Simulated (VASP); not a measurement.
# Ta2O5 (Pbam) in VASP: single point with PBEsol

Aim: the single point of Ta2O5 with PBEsol.

Program: VASP 6.6.1. These are calculated values, not measurements. Logs are shortened: lines on timing, memory, paths and dates and some standing lists are left out, and cuts for length are marked.

**1. The cell of the first run**

It takes space group Pbam (No. 55, orthorhombic). Conventional cell: a = 6.152 Å, b = 7.241 Å, c = 3.743 Å, α = 90.00°, β = 90.00°, γ = 90.00°. Within 2.5 Å of Ta (site symmetry m) lie 6 O at 1.91 to 2.06 Å. Within 2.5 Å of O (site symmetry m) lie 2 Ta at 1.91 Å. Within 2.6 Å of O (site symmetry 2/m) lie 2 Ta at 1.92 Å and 2 O at 2.60 Å. Within 2.8 Å of O (site symmetry m) lie 3 Ta at 2.01 to 2.06 Å and 7 O at 2.42 to 2.71 Å.

**2. Single point, PBEsol (11.91 Å³/atom)**

Contents of INCAR:

```
SYSTEM = Ta2O5
PREC     = Accurate       ! precision mode
ENCUT    = 520            ! plane-wave cutoff, eV
EDIFF    = 1E-7           ! SCF threshold, eV
ISMEAR   = 0              ! smearing method
SIGMA    = 0.02           ! smearing width, eV
LREAL    = .False.        ! projectors in reciprocal space
LASPH    = .True.         ! aspherical terms in the spheres
NELM     = 60             ! most SCF steps
ALGO     = Normal         ! electronic algorithm
ISIF     = 2              ! what is computed and relaxed
LWAVE    = .False.        ! write WAVECAR
LCHARG   = .False.        ! write CHGCAR
GGA      = PS             ! functional
NBANDS   = 65             ! bands
```

Contents of KPOINTS:

```
Automatic mesh
0
Gamma
  6 8 4
  0 0 0
```

Contents of POSCAR:

```
Ta2O5
1.0
    6.1523804506      0.0000000000      0.0000568511
    0.0000000000      3.7425615071      0.0000000000
   -0.0000621499      0.0000000000      7.2413181185
Ta O
4 10
Direct
   -0.0215400550      0.0000000000     -0.0143259176
    0.0322537581      0.0000000000      0.4856741893
    0.5322528597      0.0000000000      0.2297525160
    0.4784609490      0.0000000000      0.7297528980
   -0.0515299335      0.5000000000     -0.0589418264
    0.0622445764      0.5000000000      0.4410590676
    0.5622413860      0.5000000000      0.2743695331
    0.4484734162      0.5000000000      0.7743700371
    0.2553553440      0.0000000000      0.1077154319
    0.8659709853      0.0000000000      0.2460547331
    0.7553591348      0.0000000000      0.6077155010
    0.3659724810      0.0000000000      0.4693750342
    0.1447438466      0.0000000000      0.7460548747
    0.6447422513      0.0000000000      0.9693749280
```

Potentials or basis: VASP PAW PBE potentials, release 64 (Ta_pv, O).

Started as:

```bash
> cat potpaw_PBE.64/Ta_pv/POTCAR potpaw_PBE.64/O/POTCAR > POTCAR
> mpirun -np 1 vasp_std > vasp.out
```

OUTCAR:

```text
SYSTEM = Ta2O5
   PREC = Accurate
   ENCUT = 520
   EDIFF = 1E-7
   ISMEAR = 0
   LREAL = .False.
   LASPH = .True.
   NELM = 60
   ISIF = 2
   GGA = PS

 ion  position               nearest neighbor table
   1  0.978  0.000  0.986-   5 1.91   5 1.91   9 1.92  10 2.01  13 2.01  14 2.06   3 3.26   4 3.59
                             4 3.59
   2  0.032  0.000  0.486-   6 1.91   6 1.91  11 1.92  13 2.01  10 2.01  12 2.06   4 3.26   3 3.59
                             3 3.59
   3  0.532  0.000  0.230-   7 1.91   7 1.91   9 1.92  14 2.01  12 2.01  10 2.06   1 3.26   2 3.59
                             2 3.59
   4  0.478  0.000  0.730-   8 1.91   8 1.91  11 1.92  12 2.01  14 2.01  13 2.06   2 3.26   1 3.59
                             1 3.59
   5  0.948  0.500  0.941-   1 1.91   1 1.91
   6  0.062  0.500  0.441-   2 1.91   2 1.91
   7  0.562  0.500  0.274-   3 1.91   3 1.91
   8  0.448  0.500  0.774-   4 1.91   4 1.91
   9  0.255  0.000  0.108-   3 1.92   1 1.92
  10  0.866  0.000  0.246-   1 2.01   2 2.01   3 2.06
  11  0.755  0.000  0.608-   2 1.92   4 1.92
  12  0.366  0.000  0.469-   4 2.01   3 2.01   2 2.06
  13  0.145  0.000  0.746-   2 2.01   1 2.01   4 2.06
  14  0.645  0.000  0.969-   3 2.01   4 2.01   1 2.06

  LATTYP: Found a simple orthorhombic cell.
 ALAT       =     3.7425615071
 B/A-ratio  =     1.6438956151
 C/A-ratio  =     1.9348561420

  Lattice vectors:

 A1 = (   0.0000000000,  -3.7425615071,   0.0000000000)
 A2 = (   6.1523804506,   0.0000000000,   0.0000568511)
 A3 = (  -0.0000621499,   0.0000000000,   7.2413181185)

Analysis of symmetry for initial positions (statically):
=====================================================================
 Subroutine PRICEL returns:
 Original cell was already a primitive cell.

 Routine SETGRP: Setting up the symmetry group for a
 simple orthorhombic supercell.

 Subroutine GETGRP returns: Found  8 space group operations
 (whereof  2 operations were pure point group operations)
 out of a pool of  8 trial point group operations.

The static configuration has the point symmetry C_1h.
 The point group associated with its full space group is D_2h.

Analysis of symmetry for dynamics (positions and initial velocities):
=====================================================================
 Subroutine PRICEL returns:
 Original cell was already a primitive cell.

 Routine SETGRP: Setting up the symmetry group for a
 simple orthorhombic supercell.

 Subroutine GETGRP returns: Found  8 space group operations
 (whereof  2 operations were pure point group operations)
 out of a pool of  8 trial point group operations.

The dynamic configuration has the point symmetry C_1h.
 The point group associated with its full space group is D_2h.

 Subroutine INISYM returns: Found  8 space group operations
 (whereof  2 operations are pure point group operations),
 and found     1 'primitive' translations

----------------------------------------------------------------------------------------

                                     Primitive cell

  volume of cell :     166.7361

  direct lattice vectors                    reciprocal lattice vectors
     6.152380451  0.000000000  0.000056851     0.162538713  0.000000000  0.000001395
     0.000000000  3.742561507  0.000000000     0.000000000  0.267196677  0.000000000
    -0.000062150  0.000000000  7.241318118    -0.000001276  0.000000000  0.138096405

  length of vectors
     6.152380451  3.742561507  7.241318119     0.162538713  0.267196677  0.138096405

  position of ions in fractional coordinates (direct lattice)
     0.978459945  0.000000000  0.985674082
     0.032253758  0.000000000  0.485674189
     0.532252860  0.000000000  0.229752516
     0.478460949  0.000000000  0.729752898
     0.948470067  0.500000000  0.941058174
     0.062244576  0.500000000  0.441059068
     0.562241386  0.500000000  0.274369533
     0.448473416  0.500000000  0.774370037
     0.255355344  0.000000000  0.107715432
     0.865970985  0.000000000  0.246054733
     0.755359135  0.000000000  0.607715501
     0.365972481  0.000000000  0.469375034
[... 31 lines left out ...]
     0.027089785  0.000000000  0.000000233     0.166666667  0.000000000  0.000000000
     0.000000000  0.033399585  0.000000000     0.000000000  0.125000000  0.000000000
    -0.000000319  0.000000000  0.034524101     0.000000000  0.000000000  0.250000000

  Length of vectors
     0.027089785  0.033399585  0.034524101

  Shift w.r.t. Gamma in fractional coordinates (k-lattice)
     0.000000000  0.000000000  0.000000000

 Subroutine IBZKPT returns following result:
 ===========================================

 Found     60 irreducible k-points:

 Following reciprocal coordinates:
            Coordinates               Weight
  0.000000  0.000000  0.000000      1.000000
  0.166667  0.000000  0.000000      2.000000
  0.333333  0.000000  0.000000      2.000000
  0.500000  0.000000 -0.000000      1.000000
  0.000000  0.125000  0.000000      2.000000
  0.166667  0.125000  0.000000      4.000000
[... 16 lines left out ...]
  0.333333  0.000000  0.250000      4.000000
  0.500000  0.000000  0.250000      2.000000
 [... further k-points ...]
   k-points           NKPTS =     60   k-points in BZ     NKDIM =     60   number of bands    NBANDS=     65
   number of dos      NEDOS =    301   number of ions     NIONS =     14
   total plane-waves  NPLWV =  72576
   dimension x,y,z NGX =    48 NGY =   28 NGZ =   54
   dimension x,y,z NGXF=    96 NGYF=   56 NGZF=  108
   ions per type =               4  10
   NGX,Y,Z   is equivalent  to a cutoff of  12.97, 12.44, 12.40 a.u.
   NGXF,Y,Z  is equivalent  to a cutoff of  25.94, 24.88, 24.79 a.u.
 SYSTEM =  Ta2O5
   PREC   = accura    normal or accurate (medium, high low for compatibility)
   ISTART =      0    job   : 0-new  1-cont  2-samecut
   ICHARG =      2    charge: 1-file 2-atom 10-const
   ISPIN  =      1    spin polarized calculation?
   LNONCOLLINEAR =      F non collinear calculations
   LSORBIT =      F    spin-orbit coupling
   LASPH  =      T    aspherical Exc in radial PAW
   ENCUT  =  520.0 eV  38.22 Ry    6.18 a.u.  11.44  6.96 13.46*2*pi/ulx,y,z
   NELM   =     60;   NELMIN=  2; NELMDL= -5     # of ELM steps
   EDIFF  = 0.1E-06   stopping-criterion for ELM
   LREAL  =      F    real-space projection
   EDIFFG = 0.1E-05   stopping-criterion for IOM
   NSW    =      0    number of steps for IOM
   IBRION =     -1    ionic relax: 0-MD 1-quasi-New 2-CG
   NFREE  =      0    steps in history (QN), initial steepest desc. (CG)
   ISIF   =      2    stress and relaxation
   ISYM   =      2    0-nonsym 1-usesym 2-fastsym
   POTIM  = 0.5000    time-step for ionic-motion
   TEBEG  =    0.0;   TEEND  =   0.0 temperature during run
   PSTRESS=    0.0 pullay stress
   NELECT =     104.0000    total number of electrons
   NUPDOWN=      -1.0000    fix difference up-down
   EMIN   =  10.00;   EMAX   =-10.00  energy-range for DOS
   EFERMI =   0.00;   METHOD = LEGACY
   ISMEAR =     0;   SIGMA  =   0.02  broadening in eV -4-tet -1-fermi 0-gaus
   EFERMI_NEDOS =   21; number of points for ismear=-14 and -15
   IALGO  =     38    algorithm
   IMIX   =      4    mixing-type and parameters
     AMIX     =   0.40;   BMIX     =  1.00
     AMIX_MAG =   1.60;   BMIX_MAG =  1.00
  volume/ion in A,a.u.               =      11.91        80.37
  Fermi-wavevector in a.u.,A,eV,Ry     =   1.398758  2.643270 26.620138  1.956525
  Thomas-Fermi vector in A             =   2.521885
   LORBIT       =      0    0 simple, 1 ext, 2 COOP (PROOUT), +10 PAW based schemes
   GGA     = PS    functional components
   LHFCALC =     F    Hartree Fock is set to
   AEXX    =    0.0000 exact exchange contribution
   IVDW    =     0    specifies the selected vdW correction
   LEPSILON=     F    determine dielectric tensor
   LRPA    =     F    only Hartree local field effects (RPA)
 non-spin polarized calculation
 Gauss-broadening in eV      SIGMA  =   0.02
  energy-cutoff  :      520.00
  volume of cell :      166.74
 maximum number of plane-waves:      4522
 NGX is ok and might be reduce to    48
   NGX = 23   NGY = 13   NGZ = 27

 number of electron     103.9999995 magnetization

 Free energy of the ion-electron system (eV)
  ---------------------------------------------------
  ext. energy  EPLUGINS =         0.00000000
  ---------------------------------------------------
  free energy    TOTEN  =      -141.98262417 eV

  energy without entropy =     -141.98262417  energy(sigma->0) =     -141.98262417

 E-fermi :   2.4878     XC(G=0): -11.1849

 val. band max:        2.2931403074   @ k =   0.0000   0.5000   0.0000
 cond. band min:       4.4456602117   @ k =   0.0000   0.5000   0.0000
 fundamental gap:      2.1525199042
 Fermi energy:         2.4877955601

 k-point     1 :       0.0000    0.0000    0.0000
  band No.  band energies     occupation
      1     -32.4452      2.00000
      2     -32.3685      2.00000
      3     -32.3534      2.00000
      4     -32.3129      2.00000
      5     -32.2754      2.00000
      6     -32.2326      2.00000
[... 1597 lines left out ...]
     63       7.9667      0.00000
     64       7.9668      0.00000

 [... further k-points ...]

 [bands above 64 left out]

------------------------ aborting loop because EDIFF is reached ----------------------------------------

  FORCE on cell =-STRESS in cart. coord.  units (eV):
  Direction    XX          YY          ZZ          XY          YZ          ZX
  --------------------------------------------------------------------------------------
  -------------------------------------------------------------------------------------
  Total        7.3808301      7.9259490      7.1469524      0.0000000      0.0000000      0.0000069
  in kB       70.9228266     76.1609055     68.6754818      0.0000000      0.0000000      0.0000659
  external PRESSURE =      71.9197380 kB  Pullay stress =       0.0000000 kB

 VOLUME and BASIS-vectors are now :
 -----------------------------------------------------------------------------
  energy-cutoff  :      520.00
  volume of cell :      166.74
      direct lattice vectors                 reciprocal lattice vectors
     6.152380451  0.000000000  0.000056851     0.162538713  0.000000000  0.000001395
     0.000000000  3.742561507  0.000000000     0.000000000  0.267196677  0.000000000
    -0.000062150  0.000000000  7.241318118    -0.000001276  0.000000000  0.138096405

 POSITION                                       TOTAL-FORCE (eV/Angst)
 -----------------------------------------------------------------------------------
      6.01980      0.00000      7.13764        -0.030031     -0.000000     -0.021257
      0.19841      0.00000      3.51692         0.030031      0.000000     -0.021257
      3.27461      0.00000      1.66374         0.030031      0.000000      0.021257
      2.94363      0.00000      5.28440        -0.030031     -0.000000      0.021257
      5.83529      1.87128      6.81456        -0.017492     -0.000000     -0.029331
      0.38292      1.87128      3.19385         0.017492     -0.000000     -0.029330
      3.45911      1.87128      1.98683         0.017492     -0.000000      0.029331
      2.75913      1.87128      5.60749        -0.017492      0.000000      0.029330
      1.57104      0.00000      0.78002         0.000000     -0.000000     -0.000000
      5.32777      0.00000      1.78181        -0.003815     -0.000000      0.010343
      4.64722      0.00000      4.40070         0.000000     -0.000000      0.000000
      2.25157      0.00000      3.39891        -0.003815     -0.000000     -0.010343
      0.89047      0.00000      5.40243         0.003815     -0.000000      0.010343
      3.96664      0.00000      7.01959         0.003815     -0.000000     -0.010343
 -----------------------------------------------------------------------------------
    total drift:                               -0.036016      0.000000     -0.116144

  FREE ENERGIE OF THE ION-ELECTRON SYSTEM (eV)
  ---------------------------------------------------
  free  energy   TOTEN  =      -141.9826241728 eV

  energy  without entropy=     -141.9826241728  energy(sigma->0) =     -141.98262417
```

It took 20 min on 1 thread of Oxide Virtual Turin-like, shared host; peak memory 0.52 GiB.

What came out:

```
Free energy            : -141.9826 eV
Pressure               : 7.2 GPa
Largest force          : 0.037 eV/Å
Band gap on the k mesh : 2.15 eV
```

Forces in eV/Å, atoms in the order of the input:
```
Ta  -0.030  0.000 -0.021
Ta   0.030  0.000 -0.021
Ta   0.030  0.000  0.021
Ta  -0.030  0.000  0.021
O   -0.017  0.000 -0.029
O    0.017  0.000 -0.029
O    0.017  0.000  0.029
O   -0.017  0.000  0.029
O    0.000  0.000  0.000
O   -0.004  0.000  0.010
O    0.000  0.000  0.000
O   -0.004  0.000 -0.010
O    0.004  0.000  0.010
O    0.004  0.000 -0.010
```

Stress tensor (GPa, compression positive):
```
7.09 0.00 0.00
0.00 7.62 0.00
0.00 0.00 6.87
```

Caveat: the cell stands under pressure; the PAW data sets were made with another functional, which shifts forces and pressure a little; spin-orbit coupling is left out, which moves the levels of the heavy elements. A k mesh can miss the band edges.
